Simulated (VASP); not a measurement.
# Ti2AlC (P6_3/mmc) in VASP: a series of runs

Runs on Ti2AlC. Level: PBEsol. Tasks: single point.

All numbers are computed with VASP 6.6.1; they aren't measurements. Logs are shortened: lines on timing, memory, paths and dates and some standing lists are left out, and cuts for length are marked.

**1. The cell of the first run**

The structure is hexagonal, space group P6_3/mmc (No. 194). The conventional cell has a = 2.978 Å, b = 2.978 Å, c = 13.336 Å, α = 90.00°, β = 90.00°, γ = 120.00°. Ti (site symmetry 3m) has 3 C at 2.06 Å and 3 Al at 2.79 Å and 9 Ti at 2.85 to 2.98 Å within 3.0 Å. Al (site symmetry -6m2) has 6 Ti at 2.79 Å and 6 Al at 2.98 Å and 6 C at 3.75 Å within 3.8 Å. C (site symmetry -3m) has 6 Ti at 2.06 Å within 2.7 Å.

**2. Single point, PBEsol (12.81 Å³/atom)**

The input, INCAR:

```
ALGO = Normal
EDIFF = 1E-6
ENCUT = 520
GGA = PS
ISIF = 2
ISMEAR = 0
LASPH = True
LCHARG = True
LELF = True
LREAL = False
LVHAR = True
LWAVE = False
NBANDS = 41
NELM = 80
PREC = Accurate
SIGMA = 0.1
```

The input, KPOINTS:

```
k-points
0
Gamma
  12 12 4
```

The input, POSCAR:

```
Ti2AlC
1.0
    2.9783191031      0.0000000000      0.0000000000
   -1.4891595515      2.5793000039      0.0000000000
    0.0000000000      0.0000000000     13.3363841639
Ti Al C
4 2 2
Direct
    0.3333333333      0.6666666667      0.0851751985
    0.6666666667      0.3333333333      0.5851751985
    0.6666666667      0.3333333333      0.9148248015
    0.3333333333      0.6666666667      0.4148248015
    0.3333333333      0.6666666667      0.7500000000
    0.6666666667      0.3333333333      0.2500000000
    0.0000000000      0.0000000000      0.0000000000
    0.0000000000      0.0000000000      0.5000000000
```

Potentials or basis: VASP PAW PBE potentials, release 64 (Ti_sv, Al, C).

Launch:

```bash
> cat potpaw_PBE.64/Ti_sv/POTCAR potpaw_PBE.64/Al/POTCAR potpaw_PBE.64/C/POTCAR > POTCAR
> mpirun -np 1 vasp_std > vasp.out
```

OUTCAR:

```text
EDIFF = 1E-6
   ENCUT = 520
   GGA = PS
   ISIF = 2
   ISMEAR = 0
   LASPH = True
   LREAL = False
   NELM = 80
   PREC = Accurate

 ion  position               nearest neighbor table
   1  0.333  0.667  0.085-   7 2.06   7 2.06   7 2.06   6 2.79   6 2.79   6 2.79   3 2.85   3 2.85
                             3 2.85
   2  0.667  0.333  0.585-   8 2.06   8 2.06   8 2.06   5 2.79   5 2.79   5 2.79   4 2.85   4 2.85
                             4 2.85
   3  0.667  0.333  0.915-   7 2.06   7 2.06   7 2.06   5 2.79   5 2.79   5 2.79   1 2.85   1 2.85
                             1 2.85
   4  0.333  0.667  0.415-   8 2.06   8 2.06   8 2.06   6 2.79   6 2.79   6 2.79   2 2.85   2 2.85
                             2 2.85
   5  0.333  0.667  0.750-   2 2.79   3 2.79   2 2.79   3 2.79   2 2.79   3 2.79
   6  0.667  0.333  0.250-   1 2.79   4 2.79   1 2.79   4 2.79   1 2.79   4 2.79
   7  0.000  0.000  0.000-   1 2.06   3 2.06   3 2.06   1 2.06   3 2.06   1 2.06
   8  0.000  0.000  0.500-   2 2.06   4 2.06   2 2.06   4 2.06   2 2.06   4 2.06

  LATTYP: Found a hexagonal cell.
 ALAT       =     2.9783191031
 C/A-ratio  =     4.4778224570

  Lattice vectors:

 A1 = (   2.9783191031,   0.0000000000,   0.0000000000)
 A2 = (  -1.4891595515,   2.5793000039,   0.0000000000)
 A3 = (   0.0000000000,   0.0000000000,  13.3363841639)

Analysis of symmetry for initial positions (statically):
=====================================================================
 Subroutine PRICEL returns:
 Original cell was already a primitive cell.

 Routine SETGRP: Setting up the symmetry group for a
 hexagonal supercell.

 Subroutine GETGRP returns: Found 24 space group operations
 (whereof 12 operations were pure point group operations)
 out of a pool of 24 trial point group operations.

The static configuration has the point symmetry D_3d.
 The point group associated with its full space group is D_6h.

Analysis of symmetry for dynamics (positions and initial velocities):
=====================================================================
 Subroutine PRICEL returns:
 Original cell was already a primitive cell.

 Routine SETGRP: Setting up the symmetry group for a
 hexagonal supercell.

 Subroutine GETGRP returns: Found 24 space group operations
 (whereof 12 operations were pure point group operations)
 out of a pool of 24 trial point group operations.

The dynamic configuration has the point symmetry D_3d.
 The point group associated with its full space group is D_6h.

 Subroutine INISYM returns: Found 24 space group operations
 (whereof 12 operations are pure point group operations),
 and found     1 'primitive' translations

----------------------------------------------------------------------------------------

                                     Primitive cell

  volume of cell :     102.4498

  direct lattice vectors                    reciprocal lattice vectors
     2.978319103  0.000000000  0.000000000     0.335759858  0.193851045  0.000000000
    -1.489159552  2.579300004  0.000000000     0.000000000  0.387702089  0.000000000
     0.000000000  0.000000000 13.336384164     0.000000000  0.000000000  0.074982843

  length of vectors
     2.978319103  2.978319103 13.336384164     0.387702089  0.387702089  0.074982843

  position of ions in fractional coordinates (direct lattice)
     0.333333333  0.666666667  0.085175198
     0.666666667  0.333333333  0.585175198
     0.666666667  0.333333333  0.914824802
     0.333333333  0.666666667  0.414824802
     0.333333333  0.666666667  0.750000000
     0.666666667  0.333333333  0.250000000
     0.000000000  0.000000000  0.000000000
     0.000000000  0.000000000  0.500000000

  ion indices of the primitive-cell ions
   primitive index   ion index
                 1           1
                 2           2
                 3           3
                 4           4
                 5           5
                 6           6
                 7           7
                 8           8

----------------------------------------------------------------------------------------

 KPOINTS: k-points

Automatic generation of k-mesh.
 Grid dimensions read from file:
 generate k-points for:   12   12    4

 Generating k-lattice:

  Cartesian coordinates                     Fractional coordinates (reciprocal lattice)
     0.027979988  0.016154254  0.000000000     0.083333333  0.000000000  0.000000000
     0.000000000  0.032308507  0.000000000     0.000000000  0.083333333  0.000000000
     0.000000000  0.000000000  0.018745711     0.000000000  0.000000000  0.250000000

  Length of vectors
     0.032308507  0.032308507  0.018745711

  Shift w.r.t. Gamma in fractional coordinates (k-lattice)
     0.000000000  0.000000000  0.000000000

 Subroutine IBZKPT returns following result:
 ===========================================

 Found     57 irreducible k-points:

 Following reciprocal coordinates:
            Coordinates               Weight
  0.000000  0.000000  0.000000      1.000000
  0.083333 -0.000000  0.000000      6.000000
  0.166667 -0.000000  0.000000      6.000000
  0.250000 -0.000000  0.000000      6.000000
  0.333333  0.000000  0.000000      6.000000
  0.416667 -0.000000  0.000000      6.000000
[... 16 lines left out ...]
  0.250000 -0.000000  0.250000     12.000000
  0.333333  0.000000  0.250000     12.000000
 [... further k-points ...]
   k-points           NKPTS =     57   k-points in BZ     NKDIM =     57   number of bands    NBANDS=     41
   number of dos      NEDOS =    301   number of ions     NIONS =      8
   total plane-waves  NPLWV =  57600
   dimension x,y,z NGX =    24 NGY =   24 NGZ =  100
   dimension x,y,z NGXF=    48 NGYF=   48 NGZF=  200
   ions per type =               4   2   2
   NGX,Y,Z   is equivalent  to a cutoff of  13.40, 13.40, 12.47 a.u.
   NGXF,Y,Z  is equivalent  to a cutoff of  26.79, 26.79, 24.93 a.u.
 SYSTEM =  unknown system
   PREC   = accura    normal or accurate (medium, high low for compatibility)
   ISTART =      0    job   : 0-new  1-cont  2-samecut
   ICHARG =      2    charge: 1-file 2-atom 10-const
   ISPIN  =      1    spin polarized calculation?
   LNONCOLLINEAR =      F non collinear calculations
   LSORBIT =      F    spin-orbit coupling
   LASPH  =      T    aspherical Exc in radial PAW
   ENCUT  =  520.0 eV  38.22 Ry    6.18 a.u.   5.54  5.54 24.80*2*pi/ulx,y,z
   NELM   =     80;   NELMIN=  2; NELMDL= -5     # of ELM steps
   EDIFF  = 0.1E-05   stopping-criterion for ELM
   LREAL  =      F    real-space projection
   EDIFFG = 0.1E-04   stopping-criterion for IOM
   NSW    =      0    number of steps for IOM
   IBRION =     -1    ionic relax: 0-MD 1-quasi-New 2-CG
   NFREE  =      0    steps in history (QN), initial steepest desc. (CG)
   ISIF   =      2    stress and relaxation
   ISYM   =      2    0-nonsym 1-usesym 2-fastsym
   POTIM  = 0.5000    time-step for ionic-motion
   TEBEG  =    0.0;   TEEND  =   0.0 temperature during run
   PSTRESS=    0.0 pullay stress
   NELECT =      62.0000    total number of electrons
   NUPDOWN=      -1.0000    fix difference up-down
   EMIN   =  10.00;   EMAX   =-10.00  energy-range for DOS
   EFERMI =   0.00;   METHOD = LEGACY
   ISMEAR =     0;   SIGMA  =   0.10  broadening in eV -4-tet -1-fermi 0-gaus
   EFERMI_NEDOS =   21; number of points for ismear=-14 and -15
   IALGO  =     38    algorithm
   IMIX   =      4    mixing-type and parameters
     AMIX     =   0.40;   BMIX     =  1.00
     AMIX_MAG =   1.60;   BMIX_MAG =  1.00
  volume/ion in A,a.u.               =      12.81        86.42
  Fermi-wavevector in a.u.,A,eV,Ry     =   1.384740  2.616780 26.089249  1.917506
  Thomas-Fermi vector in A             =   2.509216
   LORBIT       =      0    0 simple, 1 ext, 2 COOP (PROOUT), +10 PAW based schemes
   GGA     = PS    functional components
   LHFCALC =     F    Hartree Fock is set to
   AEXX    =    0.0000 exact exchange contribution
   IVDW    =     0    specifies the selected vdW correction
   LEPSILON=     F    determine dielectric tensor
   LRPA    =     F    only Hartree local field effects (RPA)
 non-spin polarized calculation
 Gauss-broadening in eV      SIGMA  =   0.10
  energy-cutoff  :      520.00
  volume of cell :      102.45
 maximum number of plane-waves:      2821
 NGX is ok and might be reduce to    24
   NGX = 11   NGY = 11   NGZ = 49

 number of electron      61.9999996 magnetization

 Free energy of the ion-electron system (eV)
  ---------------------------------------------------
  ext. energy  EPLUGINS =         0.00000000
  ---------------------------------------------------
  free energy    TOTEN  =       -66.67528731 eV

  energy without entropy =      -66.66105531  energy(sigma->0) =      -66.66817131

 E-fermi :   8.7170     XC(G=0): -11.8893

 val. band max:        8.7144896704   @ k =   0.3333   0.3333   0.2500
 cond. band min:       8.7358488081   @ k =   0.2500   0.0833   0.2500
 fundamental gap:      0.0213591378
 Fermi energy:         8.7170312141

 k-point     1 :       0.0000    0.0000    0.0000
  band No.  band energies     occupation
      1     -47.3353      2.00000
      2     -47.3352      2.00000
      3     -47.2448      2.00000
      4     -47.2447      2.00000
      5     -24.0430      2.00000
      6     -24.0389      2.00000
[... 33 lines left out ...]
     40      11.6428      0.00000
     41      11.7017      0.00000

 k-point     2 :       0.0833   -0.0000    0.0000
  band No.  band energies     occupation
      1     -47.3294      2.00000
      2     -47.3293      2.00000
      3     -47.2416      2.00000
      4     -47.2415      2.00000
      5     -24.0335      2.00000
      6     -24.0296      2.00000
[... 33 lines left out ...]
     40      11.6962      0.00000
     41      11.7725      0.00000

 k-point     3 :       0.1667   -0.0000    0.0000
  band No.  band energies     occupation
      1     -47.3129      2.00000
      2     -47.3128      2.00000
      3     -47.2330      2.00000
      4     -47.2329      2.00000
      5     -24.0085      2.00000
      6     -24.0052      2.00000
[... 33 lines left out ...]
     40      11.7909      0.00000
     41      11.9236      0.00000

 k-point     4 :       0.2500   -0.0000    0.0000
  band No.  band energies     occupation
      1     -47.2895      2.00000
      2     -47.2895      2.00000
      3     -47.2219      2.00000
      4     -47.2218      2.00000
      5     -23.9792      2.00000
      6     -23.9766      2.00000
[... 825 lines left out ...]
     40      11.7942      0.00000
     41      11.9325      0.00000

 k-point    23 :       0.2500   -0.0000    0.2500
  band No.  band energies     occupation
      1     -47.2895      2.00000
      2     -47.2895      2.00000
      3     -47.2219      2.00000
      4     -47.2218      2.00000
      5     -23.9788      2.00000
      6     -23.9770      2.00000
[... 33 lines left out ...]
     40      11.8133      0.00000
     41      11.9211      0.00000

 k-point    24 :       0.3333    0.0000    0.2500
  band No.  band energies     occupation
      1     -47.2646      2.00000
      2     -47.2646      2.00000
      3     -47.2123      2.00000
      4     -47.2122      2.00000
      5     -23.9663      2.00000
      6     -23.9651      2.00000
[... 33 lines left out ...]
     40      11.8216      0.00000
     41      12.1276      0.00000

 [... further k-points ...]

------------------------ aborting loop because EDIFF is reached ----------------------------------------

  FORCE on cell =-STRESS in cart. coord.  units (eV):
  Direction    XX          YY          ZZ          XY          YZ          ZX
  --------------------------------------------------------------------------------------
  -------------------------------------------------------------------------------------
  Total        6.5823618      6.5823618      6.6132590      0.0000000     -0.0000000     -0.0000000
  in kB      102.9392860    102.9392860    103.4224762      0.0000000     -0.0000000     -0.0000000
  external PRESSURE =     103.1003494 kB  Pullay stress =       0.0000000 kB

 VOLUME and BASIS-vectors are now :
 -----------------------------------------------------------------------------
  energy-cutoff  :      520.00
  volume of cell :      102.45
      direct lattice vectors                 reciprocal lattice vectors
     2.978319103  0.000000000  0.000000000     0.335759858  0.193851045  0.000000000
    -1.489159552  2.579300004  0.000000000     0.000000000  0.387702089  0.000000000
     0.000000000  0.000000000 13.336384164     0.000000000  0.000000000  0.074982843

 POSITION                                       TOTAL-FORCE (eV/Angst)
 -----------------------------------------------------------------------------------
     -0.00000      1.71953      1.13593         0.000000      0.000000      0.018503
      1.48916      0.85977      7.80412        -0.000000     -0.000000      0.018503
      1.48916      0.85977     12.20045        -0.000000      0.000000     -0.018503
     -0.00000      1.71953      5.53226         0.000000      0.000000     -0.018503
     -0.00000      1.71953     10.00229        -0.000000     -0.000000      0.000000
      1.48916      0.85977      3.33410         0.000000     -0.000000      0.000000
      0.00000      0.00000      0.00000         0.000000     -0.000000      0.000000
      0.00000      0.00000      6.66819         0.000000     -0.000000      0.000000
 -----------------------------------------------------------------------------------
    total drift:                               -0.000000      0.000000     -0.000000

  FREE ENERGIE OF THE ION-ELECTRON SYSTEM (eV)
  ---------------------------------------------------
  free  energy   TOTEN  =       -66.6752873144 eV

  energy  without entropy=      -66.6610553071  energy(sigma->0) =      -66.66817131
```

Wall time 2.1 min (1 thread of AMD EPYC 9R45 (Zen 5), shared host); peak memory 0.32 GiB.

What came out:

```yaml
Free_energy: -66.6753 eV
Pressure: 10.3 GPa
Largest_force: 0.019 eV/Å
Band_gap_on_the_k_mesh: zero (bands 31 and 32 overlap by 1.86 eV)
```

Forces in eV/Å, atoms in the order of the input:
```
Ti   0.000  0.000  0.019
Ti   0.000  0.000  0.019
Ti   0.000  0.000 -0.019
Ti   0.000  0.000 -0.019
Al   0.000  0.000  0.000
Al   0.000  0.000  0.000
C    0.000  0.000  0.000
C    0.000  0.000  0.000
```

Levels at points of the mesh, in eV from the Fermi level:
| k point | band 28 | band 29 | band 30 | band 31 | band 32 | band 33 | band 34 | band 35 | band 36 | band 37 |
| --- | --- | --- | --- | --- | --- | --- | --- | --- | --- | --- |
| (0.00, 0.00, 0.00) | -1.26 | 0.34 | 0.72 | 1.06 | 1.06 | 1.08 | 1.08 | 2.04 | 2.04 | 2.10 |
| (0.50, 0.00, 0.00) | -2.18 | -1.38 | -1.34 | -0.68 | -0.66 | 1.85 | 2.40 | 2.44 | 2.71 | 3.13 |
| (0.00, 0.00, 0.50) | -1.72 | 0.56 | 0.56 | 1.07 | 1.07 | 1.07 | 1.07 | 2.07 | 2.07 | 2.07 |
| (0.50, 0.00, 0.50) | -2.35 | -1.35 | -1.35 | -0.67 | -0.67 | 2.14 | 2.14 | 2.56 | 2.56 | 3.30 |

Caveat: the cell stands under pressure; the PAW data sets were made with another functional, which shifts forces and pressure a little.

**3. Single point, PBEsol (13.21 Å³/atom)**

This run uses another cell than the first one, of 13.21 Å³/atom.

The input, INCAR:

```
SYSTEM = Ti2AlC
ALGO     = Normal         ! electronic algorithm
EDIFF    = 1E-6           ! SCF threshold, eV
ENCUT    = 520            ! plane-wave cutoff, eV
GGA      = PS             ! functional
ISIF     = 2              ! what is computed and relaxed
ISMEAR   = 0              ! smearing method
LASPH    = .True.         ! aspherical terms in the spheres
LCHARG   = .False.        ! write CHGCAR
LREAL    = .False.        ! projectors in reciprocal space
LWAVE    = .False.        ! write WAVECAR
NBANDS   = 41             ! bands
NELM     = 60             ! most SCF steps
PREC     = Accurate       ! precision mode
SIGMA    = 0.1            ! smearing width, eV
```

The input, KPOINTS:

```
k-points
0
Gamma
  12 12 4
  0 0 0
```

The input, POSCAR:

```
Ti2AlC
1.0
    3.0086099020      0.0000000000      0.0000000000
   -1.5043049510      2.6055326052      0.0000000000
    0.0000000000      0.0000000000     13.4862954893
Ti Al C
4 2 2
Direct
    0.3333333333      0.6666666667      0.0842210656
    0.6666666667      0.3333333333      0.5842210656
    0.6666666667      0.3333333333      0.9157789344
    0.3333333333      0.6666666667      0.4157789344
    0.3333333333      0.6666666667      0.7500000000
    0.6666666667      0.3333333333      0.2500000000
    0.0000000000      0.0000000000      0.0000000000
    0.0000000000      0.0000000000      0.5000000000
```

Potentials or basis: VASP PAW PBE potentials, release 64 (Ti_sv, Al, C).

Launch:

```bash
> cat potpaw_PBE.64/Ti_sv/POTCAR potpaw_PBE.64/Al/POTCAR potpaw_PBE.64/C/POTCAR > POTCAR
> mpirun -np 1 vasp_std > vasp.out
```

It took 2 min on 1 thread of AMD EPYC 9R45 (Zen 5), shared host; peak memory 0.33 GiB.

Results (log left out):

```yaml
Free_energy: -66.8289 eV
Pressure: 4.8 GPa
Largest_force: 0.021 eV/Å
Band_gap_on_the_k_mesh: zero (bands 31 and 32 overlap by 1.81 eV)
```

Forces on the atoms (eV/Å):
```
Ti   0.000  0.000  0.021
Ti   0.000  0.000  0.021
Ti   0.000  0.000 -0.021
Ti   0.000  0.000 -0.021
Al   0.000  0.000  0.000
Al   0.000  0.000  0.000
C    0.000  0.000  0.000
C    0.000  0.000  0.000
```

Levels at points of the mesh, in eV from the Fermi level:
```
           k point  band 28  band 29  band 30  band 31  band 32  band 33  band 34  band 35  band 36  band 37
(0.00, 0.00, 0.00)    -1.31     0.39     0.73     1.00     1.00     1.02     1.02     1.96     1.96     2.01
(0.50, 0.00, 0.00)    -2.16    -1.35    -1.31    -0.69    -0.67     1.76     2.29     2.37     2.63     3.09
(0.00, 0.00, 0.50)    -1.75     0.58     0.58     1.01     1.01     1.01     1.01     1.99     1.99     1.99
(0.50, 0.00, 0.50)    -2.37    -1.32    -1.32    -0.68    -0.68     2.04     2.04     2.49     2.49     3.17
```

Caveat: the cell stands under pressure; the PAW data sets were made with another functional, which shifts forces and pressure a little.

The gap in the log of VASP goes by the Fermi energy; the results here count the filled bands.